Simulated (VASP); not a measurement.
# TaCuN2 (C2/m) in VASP: single point with PBEsol

Aim: the single point of TaCuN2 with PBEsol.

All numbers are computed with VASP 6.6.1; they aren't measurements. Logs are shortened: lines on timing, memory, paths and dates and some standing lists are left out, and cuts for length are marked.

**1. The cell of the first run**

The typed cell holds 8 atoms: a = 5.406 Å, b = 3.123 Å, c = 6.054 Å, α = 90.00°, β = 107.27°, γ = 90.00°.

**2. Single point, PBEsol**

Input file INCAR:

```
SYSTEM = TaCuN2
PREC     = Accurate       ! precision mode
ENCUT    = 820            ! plane-wave cutoff, eV
EDIFF    = 1E-6           ! SCF threshold, eV
ISMEAR   = 0              ! smearing method
SIGMA    = 0.1            ! smearing width, eV
LREAL    = .FALSE.        ! projectors in reciprocal space
LASPH    = .TRUE.         ! aspherical terms in the spheres
NELM     = 120            ! most SCF steps
ALGO     = Normal         ! electronic algorithm
ISIF     = 2              ! what is computed and relaxed
LWAVE    = .FALSE.        ! write WAVECAR
LCHARG   = .FALSE.        ! write CHGCAR
GGA      = PS             ! functional
NBANDS   = 52             ! bands
GGA_COMPAT= .FALSE.
```

Input file KPOINTS:

```
Automatic mesh
0
G
  4 6 4
  0 0 0
```

Input file POSCAR:

```
TaCuN2
1.0
   -4.6817396690     -2.7030036582      0.0022229487
    1.5616114486     -2.7047903707      0.0000000000
    1.5585197399      0.8998117913      5.7800546433
Ta Cu N
2 2 4
Direct
    0.5000000000      0.0000000000      1.5000000000
    1.0000000000      0.5000000000      1.5000000000
    0.0000000000      0.0000000000      0.0000000000
    0.5000000000      0.5000000000      0.0000000000
    0.1057118995      0.0000000000      0.3168010388
    0.8942881005      0.0000000000      2.6831989612
    0.6057118995      0.5000000000      0.3168010388
    1.3942881005      0.5000000000      2.6831989612
```

Potentials or basis: VASP PAW PBE potentials, release 64 (Ta_sv_GW, Cu_sv_GW, N).

On the command line:

```console
$ cat potpaw_PBE.64/Ta_sv_GW/POTCAR potpaw_PBE.64/Cu_sv_GW/POTCAR potpaw_PBE.64/N/POTCAR > POTCAR
$ mpirun -np 1 vasp_std > vasp.out
```

OUTCAR:

```text
SYSTEM = TaCuN2
   PREC = Accurate
   ENCUT = 820
   EDIFF = 1E-6
   ISMEAR = 0
   LREAL = .FALSE.
   LASPH = .TRUE.
   NELM = 120
   ISIF = 2
   GGA = PS

 ion  position               nearest neighbor table
   1  0.500  0.000  0.500-   5 2.09   6 2.09   7 2.09   8 2.09   7 2.09   8 2.09   2 3.12   2 3.12
                             2 3.12   2 3.12
   2  0.000  0.500  0.500-   7 2.09   8 2.09   5 2.09   6 2.09   5 2.09   6 2.09   1 3.12   1 3.12
                             1 3.12   1 3.12
   3  0.000  0.000  0.000-   5 1.83   6 1.83
   4  0.500  0.500  0.000-   7 1.83   8 1.83
   5  0.106  0.000  0.317-   3 1.83   1 2.09   2 2.09   2 2.09
   6  0.894  0.000  0.683-   3 1.83   1 2.09   2 2.09   2 2.09
   7  0.606  0.500  0.317-   4 1.83   2 2.09   1 2.09   1 2.09
   8  0.394  0.500  0.683-   4 1.83   2 2.09   1 2.09   1 2.09

  LATTYP: Found a simple monoclinic cell.
 ALAT       =     5.4060077734
 B/A-ratio  =     0.5777318547
 C/A-ratio  =     1.1198157153
 COS(beta)  =    -0.2968824085

  Lattice vectors:

 A1 = (  -4.6817396690,  -2.7030036582,   0.0022229487)
 A2 = (   1.5616114486,  -2.7047903707,   0.0000000000)
 A3 = (   1.5585197399,   0.8998117913,   5.7800546433)

Analysis of symmetry for initial positions (statically):
=====================================================================
 Subroutine PRICEL returns following result:

  LATTYP: Found a base centered monoclinic cell.
 ALAT       =     5.4060077734
 B/A-ratio  =     0.5777318547
 C/A-ratio  =     1.1198157153
 COS(beta)  =    -0.2968824085

  Lattice vectors:

 A1 = (  -3.1216755588,   0.0008933563,   0.0011114744)
 A2 = (  -1.5600641102,  -2.7038970144,   0.0011114744)
 A3 = (   1.5585197399,   0.8998117913,   5.7800546433)

   2 primitive cells build up your supercell.

 Routine SETGRP: Setting up the symmetry group for a
 simple monoclinic supercell.

 Subroutine GETGRP returns: Found  4 space group operations
 (whereof  4 operations were pure point group operations)
 out of a pool of  4 trial point group operations.

The static configuration has the point symmetry C_2h.

Analysis of symmetry for dynamics (positions and initial velocities):
=====================================================================
 Subroutine PRICEL returns following result:

  LATTYP: Found a base centered monoclinic cell.
 ALAT       =     5.4060077734
 B/A-ratio  =     0.5777318547
 C/A-ratio  =     1.1198157153
 COS(beta)  =    -0.2968824085

  Lattice vectors:

 A1 = (  -3.1216755588,   0.0008933563,   0.0011114744)
 A2 = (  -1.5600641102,  -2.7038970144,   0.0011114744)
 A3 = (   1.5585197399,   0.8998117913,   5.7800546433)

   2 primitive cells build up your supercell.

 Routine SETGRP: Setting up the symmetry group for a
 simple monoclinic supercell.

 Subroutine GETGRP returns: Found  4 space group operations
 (whereof  4 operations were pure point group operations)
 out of a pool of  4 trial point group operations.

The dynamic configuration has the point symmetry C_2h.

 Subroutine INISYM returns: Found  4 space group operations
 (whereof  4 operations are pure point group operations),
 and found     2 'primitive' translations

----------------------------------------------------------------------------------------

                                     Primitive cell

  volume of cell :      48.8019

  direct lattice vectors                    reciprocal lattice vectors
    -3.121675559  0.000893356  0.001111474    -0.320267394  0.184807953  0.057586078
    -1.560064110 -2.703897014  0.001111474    -0.000085315 -0.369763675  0.057586078
     1.558519740  0.899811791  5.780054643     0.000061602  0.000035566  0.172986598

  length of vectors
     3.121675885  3.121675885  6.053732462     0.374220977  0.374220977  0.172986613

  position of ions in fractional coordinates (direct lattice)
     0.500000000  0.500000000  0.500000000
     0.000000000  0.000000000  0.000000000
     0.105711900  0.105711900  0.316801039
     0.894288100  0.894288100  0.683198961

  ion indices of the primitive-cell ions
   primitive index   ion index
                 1           1
                 2           3
                 3           5
                 4           6

----------------------------------------------------------------------------------------

 KPOINTS: Automatic mesh

Automatic generation of k-mesh.
 Grid dimensions read from file:
 generate k-points for:    4    6    4

 Generating k-lattice:

  Cartesian coordinates                     Fractional coordinates (reciprocal lattice)
    -0.040044089 -0.023119465  0.014396520     0.250000000  0.000000000  0.000000000
     0.026681840 -0.046214302 -0.000000000    -0.000000000  0.166666667 -0.000000000
     0.000015401  0.000008892  0.043246650    -0.000000000  0.000000000  0.250000000

  Length of vectors
     0.048428282  0.053363680  0.043246653

  Shift w.r.t. Gamma in fractional coordinates (k-lattice)
     0.000000000  0.000000000  0.000000000

 Subroutine IBZKPT returns following result:
 ===========================================

 Found     40 irreducible k-points:

 Following reciprocal coordinates:
            Coordinates               Weight
  0.000000  0.000000  0.000000      1.000000
  0.250000  0.000000 -0.000000      2.000000
  0.500000  0.000000 -0.000000      1.000000
 -0.000000  0.166667 -0.000000      2.000000
  0.250000  0.166667 -0.000000      4.000000
  0.500000  0.166667 -0.000000      2.000000
[... 16 lines left out ...]
  0.500000  0.333333  0.250000      4.000000
 -0.250000  0.333333  0.250000      4.000000
 [... further k-points ...]
   k-points           NKPTS =     40   k-points in BZ     NKDIM =     40   number of bands    NBANDS=     52
   number of dos      NEDOS =    301   number of ions     NIONS =      8
   total plane-waves  NPLWV =  90000
   dimension x,y,z NGX =    50 NGY =   30 NGZ =   60
   dimension x,y,z NGXF=   100 NGYF=   60 NGZF=  120
   ions per type =               2   2   4
   NGX,Y,Z   is equivalent  to a cutoff of  15.38, 15.97, 16.48 a.u.
   NGXF,Y,Z  is equivalent  to a cutoff of  30.75, 31.94, 32.95 a.u.
 SYSTEM =  TaCuN2
   PREC   = accura    normal or accurate (medium, high low for compatibility)
   ISTART =      0    job   : 0-new  1-cont  2-samecut
   ICHARG =      2    charge: 1-file 2-atom 10-const
   ISPIN  =      1    spin polarized calculation?
   LNONCOLLINEAR =      F non collinear calculations
   LSORBIT =      F    spin-orbit coupling
   LASPH  =      T    aspherical Exc in radial PAW
   ENCUT  =  820.0 eV  60.27 Ry    7.76 a.u.  12.62  7.29 14.13*2*pi/ulx,y,z
   NELM   =    120;   NELMIN=  2; NELMDL= -5     # of ELM steps
   EDIFF  = 0.1E-05   stopping-criterion for ELM
   LREAL  =      F    real-space projection
   EDIFFG = 0.1E-04   stopping-criterion for IOM
   NSW    =      0    number of steps for IOM
   IBRION =     -1    ionic relax: 0-MD 1-quasi-New 2-CG
   NFREE  =      0    steps in history (QN), initial steepest desc. (CG)
   ISIF   =      2    stress and relaxation
   ISYM   =      2    0-nonsym 1-usesym 2-fastsym
   POTIM  = 0.5000    time-step for ionic-motion
   TEBEG  =    0.0;   TEEND  =   0.0 temperature during run
   PSTRESS=    0.0 pullay stress
   NELECT =      84.0000    total number of electrons
   NUPDOWN=      -1.0000    fix difference up-down
   EMIN   =  10.00;   EMAX   =-10.00  energy-range for DOS
   EFERMI =   0.00;   METHOD = LEGACY
   ISMEAR =     0;   SIGMA  =   0.10  broadening in eV -4-tet -1-fermi 0-gaus
   EFERMI_NEDOS =   21; number of points for ismear=-14 and -15
   IALGO  =     38    algorithm
   IMIX   =      4    mixing-type and parameters
     AMIX     =   0.40;   BMIX     =  1.00
     AMIX_MAG =   1.60;   BMIX_MAG =  1.00
  volume/ion in A,a.u.               =      12.20        82.33
  Fermi-wavevector in a.u.,A,eV,Ry     =   1.557204  2.942689 32.992559  2.424885
  Thomas-Fermi vector in A             =   2.660888
   LORBIT       =      0    0 simple, 1 ext, 2 COOP (PROOUT), +10 PAW based schemes
   GGA     = PS    functional components
   LHFCALC =     F    Hartree Fock is set to
   AEXX    =    0.0000 exact exchange contribution
   IVDW    =     0    specifies the selected vdW correction
   LEPSILON=     F    determine dielectric tensor
   LRPA    =     F    only Hartree local field effects (RPA)
 non-spin polarized calculation
 Gauss-broadening in eV      SIGMA  =   0.10
  energy-cutoff  :      820.00
  volume of cell :       97.60
 maximum number of plane-waves:      5237
   NGX = 25   NGY = 15   NGZ = 29

 number of electron      84.0000018 magnetization

 Free energy of the ion-electron system (eV)
  ---------------------------------------------------
  ext. energy  EPLUGINS =         0.00000000
  ---------------------------------------------------
  free energy    TOTEN  =       -78.25758684 eV

  energy without entropy =      -78.25749039  energy(sigma->0) =      -78.25753862

 E-fermi :   7.2161     XC(G=0): -12.1467

 val. band max:        7.0375338132   @ k =  -0.0000  -0.0000   0.5000
 cond. band min:       7.4052612176   @ k =  -0.0000  -0.0000   0.5000
 fundamental gap:      0.3677274044
 Fermi energy:         7.2160961087

 k-point     1 :       0.0000    0.0000    0.0000
  band No.  band energies     occupation
      1    -104.6538      2.00000
      2    -104.6534      2.00000
      3     -62.4214      2.00000
      4     -62.4209      2.00000
      5     -62.0810      2.00000
      6     -62.0767      2.00000
[... 44 lines left out ...]
     51      13.7137      0.00000
     52      14.5446      0.00000

 k-point     2 :       0.2500    0.0000   -0.0000
  band No.  band energies     occupation
      1    -104.6538      2.00000
      2    -104.6535      2.00000
      3     -62.4215      2.00000
      4     -62.4210      2.00000
      5     -62.0800      2.00000
      6     -62.0764      2.00000
[... 44 lines left out ...]
     51      13.6719      0.00000
     52      14.5784      0.00000
[... 1153 lines left out ...]
     51      13.9509      0.00000
     52      14.0262      0.00000

 k-point    24 :      -0.2500    0.3333    0.2500
  band No.  band energies     occupation
      1    -104.6535      2.00000
      2    -104.6534      2.00000
      3     -62.4211      2.00000
      4     -62.4209      2.00000
      5     -62.0803      2.00000
      6     -62.0792      2.00000
[... 44 lines left out ...]
     51      13.1570      0.00000
     52      14.7764      0.00000

 [... further k-points ...]

------------------------ aborting loop because EDIFF is reached ----------------------------------------

  FORCE on cell =-STRESS in cart. coord.  units (eV):
  Direction    XX          YY          ZZ          XY          YZ          ZX
  --------------------------------------------------------------------------------------
  -------------------------------------------------------------------------------------
  Total       -0.0636883     -0.0693811     -0.1488400      0.0049300     -0.0062634     -0.0108485
  in kB       -1.0454503     -1.1388967     -2.4432233      0.0809269     -0.1028139     -0.1780790
  external PRESSURE =      -1.5425235 kB  Pullay stress =       0.0000000 kB

 VOLUME and BASIS-vectors are now :
 -----------------------------------------------------------------------------
  energy-cutoff  :      820.00
  volume of cell :       97.60
      direct lattice vectors                 reciprocal lattice vectors
    -4.681739669 -2.703003658  0.002222949    -0.160176354 -0.092477861  0.057586078
     1.561611449 -2.704790371  0.000000000     0.160091039 -0.277285814 -0.000000000
     1.558519740  0.899811791  5.780054643     0.000061602  0.000035566  0.172986598

 POSITION                                       TOTAL-FORCE (eV/Angst)
 -----------------------------------------------------------------------------------
     -1.56161     -0.90160      2.89114        -0.000000      0.000000      0.000000
      1.56007     -0.90249      2.89003        -0.000000      0.000000      0.000000
      0.00000      0.00000      0.00000        -0.000000      0.000000      0.000000
     -1.56006     -2.70390      0.00111        -0.000000      0.000000      0.000000
     -0.00117     -0.00068      1.83136        -0.000821     -0.000474     -0.027589
     -3.12205     -1.80251      3.95092         0.000821      0.000474      0.027589
     -1.56124     -2.70458      1.83247        -0.000821     -0.000474     -0.027589
     -0.00037     -1.80341      3.94980         0.000821      0.000474      0.027589
 -----------------------------------------------------------------------------------
    total drift:                                0.000000      0.000000     -0.000000

  FREE ENERGIE OF THE ION-ELECTRON SYSTEM (eV)
  ---------------------------------------------------
  free  energy   TOTEN  =       -78.2575868394 eV

  energy  without entropy=      -78.2574903943  energy(sigma->0) =      -78.25753862
```

It took 7.8 min on 1 thread of Intel Xeon 6975P-C (Granite Rapids), shared host; peak memory 0.55 GiB.

Results:

| Quantity | Value |
| --- | --- |
| Free energy | -78.2576 eV |
| Pressure | -0.2 GPa |
| Largest force | 0.028 eV/Å |
| Band gap on the k mesh | 0.37 eV |

Forces in eV/Å, atoms in the order of the input:
```
Ta   0.000  0.000  0.000
Ta   0.000  0.000  0.000
Cu   0.000  0.000  0.000
Cu   0.000  0.000  0.000
N   -0.001  0.000 -0.028
N    0.001  0.000  0.028
N   -0.001  0.000 -0.028
N    0.001  0.000  0.028
```

Levels at points of the mesh, in eV from the valence-band top:
```
           k point  band 38  band 39  band 40  band 41  band 42  band 43  band 44  band 45  band 46  band 47
(0.00, 0.00, 0.00)    -1.65    -1.52    -1.07    -1.07    -0.94     1.18     1.22     1.22     1.49     3.24
(0.50, 0.00, 0.00)    -1.78    -1.61    -1.61    -1.25    -1.25     1.11     1.11     2.78     2.78     2.86
(0.00, 0.50, 0.00)    -1.46    -1.12    -1.12    -0.76    -0.76     1.80     1.80     3.07     3.07     3.10
(0.50, 0.50, 0.00)    -1.05    -0.62    -0.62    -0.39    -0.39     0.37     0.37     3.18     3.18     3.46
(0.00, 0.00, 0.50)    -1.04    -0.62    -0.39     0.00     0.00     0.37     1.15     1.16     2.92     3.19
(0.50, 0.00, 0.50)    -1.68    -1.31    -1.31    -0.93    -0.93     0.96     0.96     2.79     2.79     2.94
(0.00, 0.50, 0.50)    -1.63    -1.23    -1.23    -0.57    -0.57     1.78     1.78     1.95     1.95     3.44
(0.50, 0.50, 0.50)    -1.65    -1.52    -1.52    -0.94    -0.94     1.18     1.18     3.23     3.23     3.36
```

Caveat: the PAW data sets were made with another functional, which shifts forces and pressure a little; spin-orbit coupling is left out, which moves the levels of the heavy elements. A k mesh can miss the band edges.
